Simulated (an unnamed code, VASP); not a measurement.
**CdF2: VASP beside the unnamed code**

Aim: how closely do two programs agree when they are given the same cell, functional and k mesh?

Method: plane waves, with VASP 6.6.1 beside it; relaxation of cell and atoms at r2SCAN, in the unnamed code.

## 1. The starting structure

Symmetry: Fm-3m, No. 225, cubic system. Conventional cell: a = 5.403 Å, b = 5.403 Å, c = 5.403 Å, α = 90.00°, β = 90.00°, γ = 90.00°. Cd has 8 F at 2.34 Å nearest. Nearest to F lie 4 Cd at 2.34 Å. Farther neighbours and most contacts between anions are not listed.

Coordinates:

```
Cd F
1.0
     0.00000    2.70134    2.70134
     2.70134    0.00000    2.70134
     2.70134    2.70134    0.00000
Cd F
1 2
Direct
  0.00000 0.00000 0.00000
  0.75000 0.75000 0.75000
  0.25000 0.25000 0.25000
```

## 2. VASP: relaxation of cell and atoms, r2SCAN

The relaxed volume is the usual yardstick between codes: its relative difference is about their pressure difference at one cell divided by the bulk modulus.

Lines of VASP's logs that name or quote its potential files are left out.

The input, INCAR:

```
SYSTEM = CdF2
PREC = Accurate
ENCUT = 560
EDIFF = 1E-07
NELM = 100
ISMEAR = 0
SIGMA = 0.03
LREAL = .FALSE.
ALGO = Normal
METAGGA = R2SCAN
LASPH = .TRUE.
NBANDS = 19
LORBIT = 11
LWAVE = .FALSE.
LCHARG = .FALSE.
KPAR = 4
IBRION = 2
NSW = 50
ISIF = 3
EDIFFG = -0.002
```

The input, POSCAR:

```
CdF2
1.0
    0.0000000000      2.7013368413      2.7013368413
    2.7013368413      0.0000000000      2.7013368413
    2.7013368413      2.7013368413      0.0000000000
Cd F
1 2
Direct
    0.0000000000      0.0000000000      0.0000000000
    0.7500000000      0.7500000000      0.7500000000
    0.2500000000      0.2500000000      0.2500000000
```

The input, KPOINTS:

```
Automatic mesh
0
Gamma
8 8 8
0 0 0
```

PAW data sets: Cd and F (PBE family, release 64).

Command:

```bash
mpirun -np 4 vasp_std
```

Numbers of over 12 decimals in the logs are rounded to 6 here.

Log:

```text
[banner, memory and clock lines left out]
running    4 mpi-ranks, on    1 nodes
 distrk:  each k-point on    1 cores,    4 groups
 distr:  one band on    1 cores,    1 groups

 POSCAR found type information on POSCAR CdF
 POSCAR found :  2 types and       3 ions
|                                                                             |
|               ----> ADVICE to this user running VASP <----                  |
|                                                                             |
|     You enforced a specific xc type in the INCAR file but a different       |
|     [... a line on the potential file left out ...]
|     I HOPE YOU KNOW WHAT YOU ARE DOING!                                     |
|                                                                             |

 LDA part: xc-table for (None), standard interpolation
 POSCAR, INCAR and KPOINTS ok, starting setup
 FFT: planning ... GRIDC
 FFT: planning ... GRID_SOFT
 FFT: planning ... GRID
 WAVECAR not read
 entering main loop
       N       E                     dE             d eps       ncg     rms          rms(c)
DAV:   1     0.183258083382E+03    0.18326E+03   -0.16504E+04  1126   0.150E+03
DAV:   2    -0.335911962283E+02   -0.21685E+03   -0.20931E+03  1173   0.374E+02
DAV:   3    -0.431212541475E+02   -0.95301E+01   -0.95048E+01  1236   0.870E+01
DAV:   4    -0.431639189356E+02   -0.42665E-01   -0.42662E-01  1195   0.586E+00
DAV:   5    -0.431640677338E+02   -0.14880E-03   -0.14880E-03  1213   0.324E-01    0.855E+00
DAV:   6    -0.336761757322E+02    0.94879E+01   -0.42557E+00  1147   0.448E+01    0.931E+00
DAV:   7    -0.336978245137E+02   -0.21649E-01   -0.14576E+00  1132   0.109E+01    0.500E+00
DAV:   8    -0.337285952013E+02   -0.30771E-01   -0.18150E-01  1205   0.601E+00    0.172E+00
DAV:   9    -0.337213958041E+02    0.71994E-02   -0.68824E-02  1108   0.271E+00    0.256E-01
DAV:  10    -0.337225728502E+02   -0.11770E-02   -0.77547E-03  1159   0.849E-01    0.289E-01
DAV:  11    -0.337225294441E+02    0.43406E-04   -0.25721E-03  1120   0.485E-01    0.136E-01
DAV:  12    -0.337224707088E+02    0.58735E-04   -0.14327E-04  1180   0.211E-01    0.359E-02
DAV:  13    -0.337224587718E+02    0.11937E-04   -0.24493E-05  1171   0.551E-02    0.187E-02
DAV:  14    -0.337224547748E+02    0.39969E-05   -0.44762E-05  1129   0.635E-02    0.161E-02
DAV:  15    -0.337224534791E+02    0.12958E-05   -0.15869E-06  1129   0.118E-02    0.713E-03
DAV:  16    -0.337224531635E+02    0.31553E-06   -0.93461E-07  1144   0.915E-03    0.648E-04
DAV:  17    -0.337224532120E+02   -0.48427E-07   -0.33041E-08   563   0.172E-03
   1 F= -.33722453E+02 E0= -.33722453E+02  d E =-.337225E+02
 curvature:   0.00 expect dE= 0.000E+00 dE for cont linesearch  0.000E+00
 trial: gam= 0.00000 g(F)=  0.886E-47 g(S)=  0.164E-05 ort = 0.000E+00 (trialstep = 0.100E+01)
 search vector abs. value=  0.164E-05
 reached required accuracy - stopping structural energy minimisation
```

Parts of OUTCAR (step 2):

```text
ion  position               nearest neighbor table
   1  0.000  0.000  0.000-   2 2.34   2 2.34   2 2.34   2 2.34   3 2.34   3 2.34   3 2.34   3 2.34

  LATTYP: Found a face centered cubic cell.
 ALAT       =     5.4026736826

 Subroutine GETGRP returns: Found 48 space group operations
 (whereof 48 operations were pure point group operations)

The static configuration has the point symmetry O_h .

 Found     29 irreducible k-points:

   k-points           NKPTS =     29   k-points in BZ     NKDIM =     29   number of bands    NBANDS=     19

   dimension x,y,z NGX =    30 NGY =   30 NGZ =   30
   dimension x,y,z NGXF=    60 NGYF=   60 NGZF=   60

   ENCUT  =  560.0 eV  41.16 Ry    6.42 a.u.   7.37  7.37  7.37*2*pi/ulx,y,z

   NELECT =      26.0000    total number of electrons

 k-points in reciprocal lattice and weights: Automatic mesh
   0.00000000  0.00000000  0.00000000       0.002
   0.12500000  0.00000000  0.00000000       0.016
   0.25000000  0.00000000  0.00000000       0.016
   0.37500000  0.00000000  0.00000000       0.016
   0.50000000  0.00000000  0.00000000       0.008
   0.12500000  0.12500000  0.00000000       0.012
   0.25000000  0.12500000  0.00000000       0.047
   0.37500000  0.12500000  0.00000000       0.047
   0.50000000  0.12500000  0.00000000       0.047
[...]
-0.37500000  0.50000000  0.12500000       0.023
  -0.25000000  0.50000000  0.25000000       0.012

 average (electrostatic) potential at core
       1 -44.6982       2 -82.3648       3 -82.3648

 E-fermi :  -1.7937

 k-point     1 :       0.0000    0.0000    0.0000
  band No.  band energies     occupation
    ...
      9      -2.8984      2.00000
     10      -2.8984      2.00000
     11      -2.4439      2.00000
     12      -2.4439      2.00000
     13      -2.4439      2.00000
     14       1.7912      0.00000
     15      11.6393      0.00000
     16      11.6393      0.00000
     17      11.6393      0.00000
     18      15.9149      0.00000
    ...

 k-point     2 :       0.1250    0.0000    0.0000
  band No.  band energies     occupation
    ...
      9      -3.0036      2.00000
     10      -3.0036      2.00000
     11      -2.5375      2.00000
     12      -2.4299      2.00000
     13      -2.4299      2.00000
     14       2.3493      0.00000
     15      10.8146      0.00000
     16      11.8800      0.00000
     17      11.8800      0.00000
     18      17.0565      0.00000
    ...

 k-point     3 :       0.2500    0.0000    0.0000
  band No.  band energies     occupation
    ...
      9      -3.2822      2.00000
     10      -3.2822      2.00000
     11      -3.0352      2.00000
     12      -2.3918      2.00000
     13      -2.3918      2.00000
     14       3.6484      0.00000
     15       9.5393      0.00000
     16      12.5101      0.00000
     17      12.5101      0.00000
     18      17.7351      0.00000
    ...

  Total        0.0058306      0.0058306      0.0058306     -0.0000000      0.0000000      0.0000000
  in kB        0.2369510      0.2369510      0.2369510     -0.0000000      0.0000000      0.0000000
  external PRESSURE =       0.2369510 kB  Pullay stress =       0.0000000 kB

  energy-cutoff  :      560.00
  volume of cell :       39.42
      direct lattice vectors                 reciprocal lattice vectors
     0.000000000  2.701336841  2.701336841    -0.185093540  0.185093540  0.185093540
     2.701336841  0.000000000  2.701336841     0.185093540 -0.185093540  0.185093540
     2.701336841  2.701336841  0.000000000     0.185093540  0.185093540 -0.185093540

 POSITION                                       TOTAL-FORCE (eV/Angst)
 -----------------------------------------------------------------------------------
      0.00000      0.00000      0.00000        -0.000000      0.000000     -0.000000
      4.05201      4.05201      4.05201         0.000000     -0.000000     -0.000000
      1.35067      1.35067      1.35067        -0.000000      0.000000      0.000000
 -----------------------------------------------------------------------------------
    total drift:                                0.000000     -0.000000      0.000000

  FREE ENERGIE OF THE ION-ELECTRON SYSTEM (eV)
  ---------------------------------------------------
  free  energy   TOTEN  =       -33.7224532120 eV

  energy  without entropy=      -33.7224532120  energy(sigma->0) =      -33.72245321

 reached required accuracy - stopping structural energy minimisation

 total charge
# of ion       s       p       d       tot
------------------------------------------
    1        0.206   0.179   9.704  10.090
    2        1.739   4.372   0.000   6.112
    3        1.739   4.372   0.000   6.112
--------------------------------------------------
tot          3.685   8.924   9.704  22.313

[... 3 further parts left out ...]
```

CONTCAR:

```
CdF2
   1.00000000000000
     0.0000000000000000    2.7013368412999998    2.7013368412999998
     2.7013368412999998    0.0000000000000000    2.7013368412999998
     2.7013368412999998    2.7013368412999998    0.0000000000000000
  Cd              F
     1     2
Direct
     0.0000000000000000    0.0000000000000000    0.0000000000000000
     0.7500000000000000    0.7500000000000000    0.7500000000000000
     0.2500000000000000    0.2500000000000000    0.2500000000000000
```

## 3. The unnamed code: relaxation of cell and atoms, r2SCAN

The unnamed code runs on its default PAW (the set named soft_2) files.

The same cell, functional, mesh and smearing now go to the unnamed code, which takes its cutoff from its data sets.

The input, input.yaml:

```yaml
crystal:
  lattice:
    - [0.0, 2.7013368413, 2.7013368413]
    - [2.7013368413, 0.0, 2.7013368413]
    - [2.7013368413, 2.7013368413, 0.0]
  atoms:
    - { symbol: Cd, position: [0.0, 0.0, 0.0] }
    - { symbol: F, position: [0.75, 0.75, 0.75] }
    - { symbol: F, position: [0.25, 0.25, 0.25] }
hamiltonian:
  xc: r2scan
  pseudopotentials: { kind: paw }
kpoints:
  mp_grid: { grid: [8, 8, 8] }
scf:
  occupations: { method: gaussian, width: 0.03 }
relax:
  f_tol: 0.01
  max_steps: 60
  cell: { stress_tol: 0.05 }
output:
  forces: true
  stress: true
```

Command:

```bash
dft run input.yaml --threads 4 --pin off --max-ram 9216MiB --backend cpu --events-out ev --progress --plain --runs-dir out
```

Log:

```text
Engine: dft, aarch64-unknown-linux-gnu
Pseudopotentials: kind: paw
Pseudopotential: Cd, paw, valence charge 20, recommended cutoff 500 eV (meta_gga), Cd.paw
Pseudopotential: F, paw, valence charge 7, recommended cutoff 500 eV (meta_gga), F.paw
Functional definition: r2SCAN
  parameter k0 = 0.174
  parameter k1 = 0.065
  parameter a1 = 4.9479
  exchange = r2scan_x(k0 = k0, k1 = k1, a1 = a1)
  correlation = r2scan_c
Crystal: 3 atoms, lattice volume = 39.425 Å³
Basis set: ecut = 500 eV, 965 PW (Γ), exchange–correlation on 120×120×120 points (64 copies of the dense FFT grid, shifted against one another)
Bands: 21, of which v1, the nominal top of the filled ones, is band 17 counted from 1 (16 counted from 0)
Symmetry: 48 space group operations
Space group: Fm-3m (ITA 225), of the structure as read, at distance tolerance 3.4e-5 Å
k-points: 29 of 512
Non-local potential: Cd, projectors of the file, l = 0: 3, l = 1: 2, l = 2: 2, l = 3: 1
Non-local potential: F, projectors of the file, l = 0: 2, l = 1: 2, l = 2: 1
PAW form: soft (Blöchl's): semilocal exchange-correlation on the pseudo side does not see the compensation charge
PAW frozen core: Cd, regenerated for the run's functional (the file was generated under x = pbe(κ = 0.804, μ = 0.219515), c = pbe(β = 0.066725))
PAW frozen core: F, regenerated for the run's functional (the file was generated under x = pbe(κ = 0.804, μ = 0.219515), c = pbe(β = 0.066725))
PAW one-centre angular grid: Cd, 590 points (default); XC on 160 Gauss nodes
PAW one-centre angular grid: F, 302 points (default); XC on 160 Gauss nodes
Initial density: superposition of atomic densities (neutral atoms: chi_scale 0, normalization atom), corrected by the library's trained network
Initial wavefunctions: pseudopotential atomic-orbital guess
Functional: x = r2scan, c = r2scan; τ floored in thin density (d = 2e-4 eV/Å³)
SCF iter   1: F=—  HF=-9889.348620 eV  |F-HF|=—  |Δ(HF+E_count)|=         —  Δρ=1.09e-2  dr2=3.67e-2  dr2_τ=7.56e-2  ethr=1.77e-3  ⟨swp⟩=5.7  Hψ=2561  notcnv=0
preconditioner: auto → none  [insulator: Δε(μ)=3.912 eV  Ē_g=17.652 eV  σ=0.030 eV  W_gap=1.00  n_scr=14 (ndim 8)  ℏωp=30.2 eV  f_vac=0.143  D(μ)=0.00/eV (n_scr^D=0)  ε∞_Penn≈3.9]
SCF iter   2: F=—  HF=-9889.377656 eV  |F-HF|=—  |Δ(HF+E_count)|=   2.90e-2  Δρ=6.35e-3  dr2=4.92e-3  dr2_τ=1.71e-3  ethr=1.08e-4  ⟨swp⟩=2.6  Hψ=1355  notcnv=0
SCF iter   3: F=—  HF=-9889.377209 eV  |F-HF|=—  |Δ(HF+E_count)|=   4.48e-4  Δρ=2.39e-3  dr2=9.53e-4  dr2_τ=2.51e-4  ethr=1.45e-5  ⟨swp⟩=2.0  Hψ=1072  notcnv=0
SCF iter   4: F=—  HF=-9889.377269 eV  |F-HF|=—  |Δ(HF+E_count)|=   6.02e-5  Δρ=8.43e-4  dr2=1.40e-4  dr2_τ=1.78e-5  ethr=2.80e-6  ⟨swp⟩=2.1  Hψ=884  notcnv=0
SCF iter   5: F=—  HF=-9889.377259 eV  |F-HF|=—  |Δ(HF+E_count)|=   1.02e-5  Δρ=1.38e-4  dr2=3.85e-6  dr2_τ=8.26e-7  ethr=4.11e-7  ⟨swp⟩=2.8  Hψ=1122  notcnv=0
SCF iter   6: F=—  HF=-9889.377249 eV  |F-HF|=—  |Δ(HF+E_count)|=   1.02e-5  Δρ=3.50e-5  dr2=3.71e-7  dr2_τ=2.88e-8  ethr=1.13e-8  ⟨swp⟩=2.7  Hψ=1058  notcnv=0
SCF iter   7: F=-9889.377248 eV  HF=-9889.377248 eV  |F-HF|=2.75e-9  |Δ(HF+E_count)|=   3.27e-8  Δρ=4.69e-6  dr2=6.21e-9  dr2_τ=5.53e-10  ethr=2.94e-10  ⟨swp⟩=4.0  Hψ=1956  notcnv=0
SCF 1 converged in 7 iterations: F = -9889.377248 eV  dr2 = 6.21e-9
  greatest PAW one-centre occupation: 1.003 electrons in one spin orbital (limit 2), on the Cd atom at site 0 (counted from 0), in its partial waves of l = 1
relax step   1: F+E_penalty+E_count = -9889.37724848 eV  Δ(F+E_penalty+E_count) = +0.000e0 eV  max|allowed force component| = 2.313e-18 eV/Å  Δτ_max = 0.0000 Å  P = -0.874 GPa  Ω = 39.425 Å³  (7 SCF iters, dr2 threshold 1.00e-7 eV, accepted)
[...]
relax step   2: F+E_penalty+E_count = -9889.37842758 eV  Δ(F+E_penalty+E_count) = -1.179e-3 eV  max|allowed force component| = 3.354e-17 eV/Å  Δτ_max = 0.0000 Å  P = -0.025 GPa  Ω = 39.122 Å³  energy of the carried Pulay correction = +3.245e-4 eV  (5 SCF iters, dr2 threshold 3.00e-7 eV, accepted)
[...]
relax step   3: F+E_penalty+E_count = -9889.37806718 eV  Δ(F+E_penalty+E_count) = +3.604e-4 eV  max|allowed force component| = 3.431e-17 eV/Å  Δτ_max = 0.0000 Å  P = -0.021 GPa  Ω = 39.122 Å³  stress off target by 2.06e-2 GPa  SCF on the basis re-selected at this cell (its energy is not comparable with the rows above)  (5 SCF iters)
basis re-selected at this cell: Δ(F+E_penalty+E_count) = +3.604e-4 eV, ΔP = +0.004 GPa vs the last step (what re-selecting the basis moved, of the pressure what is left beyond the Pulay correction that the steps carried, after the strain that the cell walked since its last selection, with what the two solves' SCF thresholds leave and, on support functions, any second-order correction that the steps lacked; it is no m [...]
SCF converged after 5 iterations
Free energy (F): -9889.378067 eV
Harris-Foulkes:  -9889.378067 eV  (|F-HF|=1.27e-11)
Internal energy: -9889.378067 eV  (E = F + TS)
E sigma→0 (E₀):  -9889.378067 eV
Fermi energy:    7.766829 eV
--- Per-component energies (eV) ---
  E_band       = -519.821686
  E_kinetic    = 922.459496
  E_local      = -4242.461522  (includes V_loc(G=0)·N_el)
  E_nonlocal   = 184.171623
  E_hartree    = 1882.303180
  E_xc         = -326.081714
  E_vxc        = -476.243302  (∫ρ·V_xc dr)
  E_paw        = -4515.869369  (= ΣΔE_a)
  E_vpaw       = -705.965642  (= ΣTr[D̂ρ^β])
  E_aug_tail   = 0.002266  (compensation charges beyond the density's cutoff)
  E_vtau       = 33.609062  (kinetic-family band-sum trace: ∫τ·v_τ [+ j·A + Jᵃ·Aᵃ] dr)
  E_ewald      = -3793.274473
  E_core_change = -0.627554  (= ΣΔE_core)
  E_smearing   = -0.000000  (= −TS)
  E_closure    = 0.000000  (closes the sum)
  Σ components = -9889.378067   (vs F -9889.378067, Δ=0.00e0)
--- Forces (eV/Å), atoms counted from 1 ---
  atom   1  Cd     0.00000000    -0.00000000    -0.00000000
  atom   2  F     -0.00000000     0.00000000     0.00000000
  atom   3  F     -0.00000000    -0.00000000    -0.00000000
  max |Σ_I F_I| component: 4.63e-18 eV/Å
--- Stress (GPa, compression-positive) ---
       -0.020635      -0.000000      -0.000000
        0.000000      -0.020635       0.000000
       -0.000000      -0.000000      -0.020635
  P = ⅓ Tr σ = -0.0206 GPa (-0.206 kbar)
--- Relaxed structure (2 steps of the walk, 2 accepted, 1 SCFs on fresh bases) ---
  F+E_penalty+E_count = -9889.37806718 eV   max|allowed force component| = 3.431e-17 eV/Å   (the final SCF, on the basis selected at the relaxed cell)
  cell:  # Å, volume = 39.1221 Å³
    - [0, 2.694413, 2.694413]
    - [2.694413, 0, 2.694413]
    - [2.694413, 2.694413, 0]
  atoms:
    - { symbol: Cd, position: [0, 0, 0] }
    - { symbol: F, position: [0.750000, 0.750000, 0.750000] }
    - { symbol: F, position: [0.25, 0.25, 0.25] }
```

The job ended after 2.2 s (4 threads of Arm Neoverse V2, shared host; peak memory 0.45 GiB).

## 4. Differences

Known differences besides the PAW data sets themselves: VASP keeps PBE cores, the unnamed code makes them for the functional; both relaxations stop at a tolerance, which leaves soft axes loose, and VASP keeps its plane-wave basis; the data sets hold 34 valence electrons in the unnamed code (default PAW (the set named soft_2) files) and 26 in VASP; the cutoff is 500 eV in the unnamed code and 560 eV in VASP; the unnamed code adds a Pulay correction to the stress that steers its cell, VASP none. Total energies have different zeros and are not compared.

Compared:

```tsv
quantity	unnamed code	VASP	difference
volume (Å³)	39.12	39.42	-0.77 %
edge a after relaxation, in the typed setting (Å)	3.811	3.820	-0.26 %
```

The walks stopped with -0.02 GPa left in the unnamed code and 0.02 GPa in VASP; each walk ends within a tolerance, so the volume difference is uncertain by about these residues over the bulk modulus, most in soft cells.

## 5. What came out

- difference in volume (relaxation of cell and atoms, r2SCAN): -0.77 %

What this shows: The difference in volume is -0.77 % (relaxation of cell and atoms, r2SCAN), within the 1.2 % picked in this series as the mark of a large difference, as far as the stopping tolerances let one tell. Differences of this kind measure data sets and numerical settings, not the functional's error against experiment.

[Lines on the potential files, build, host, timing and source positions are cut from VASP's logs without a mark.]

[Logs are printed without paths, hosts, clocks, repeated set-up lines and the standing remarks that a program may print on its own settings, such as how far it seeks lower states.]

[Hosts, paths, dates, database ids (printed as entryN), source tags and the programs' standing remarks are cut or masked in the printed files.]
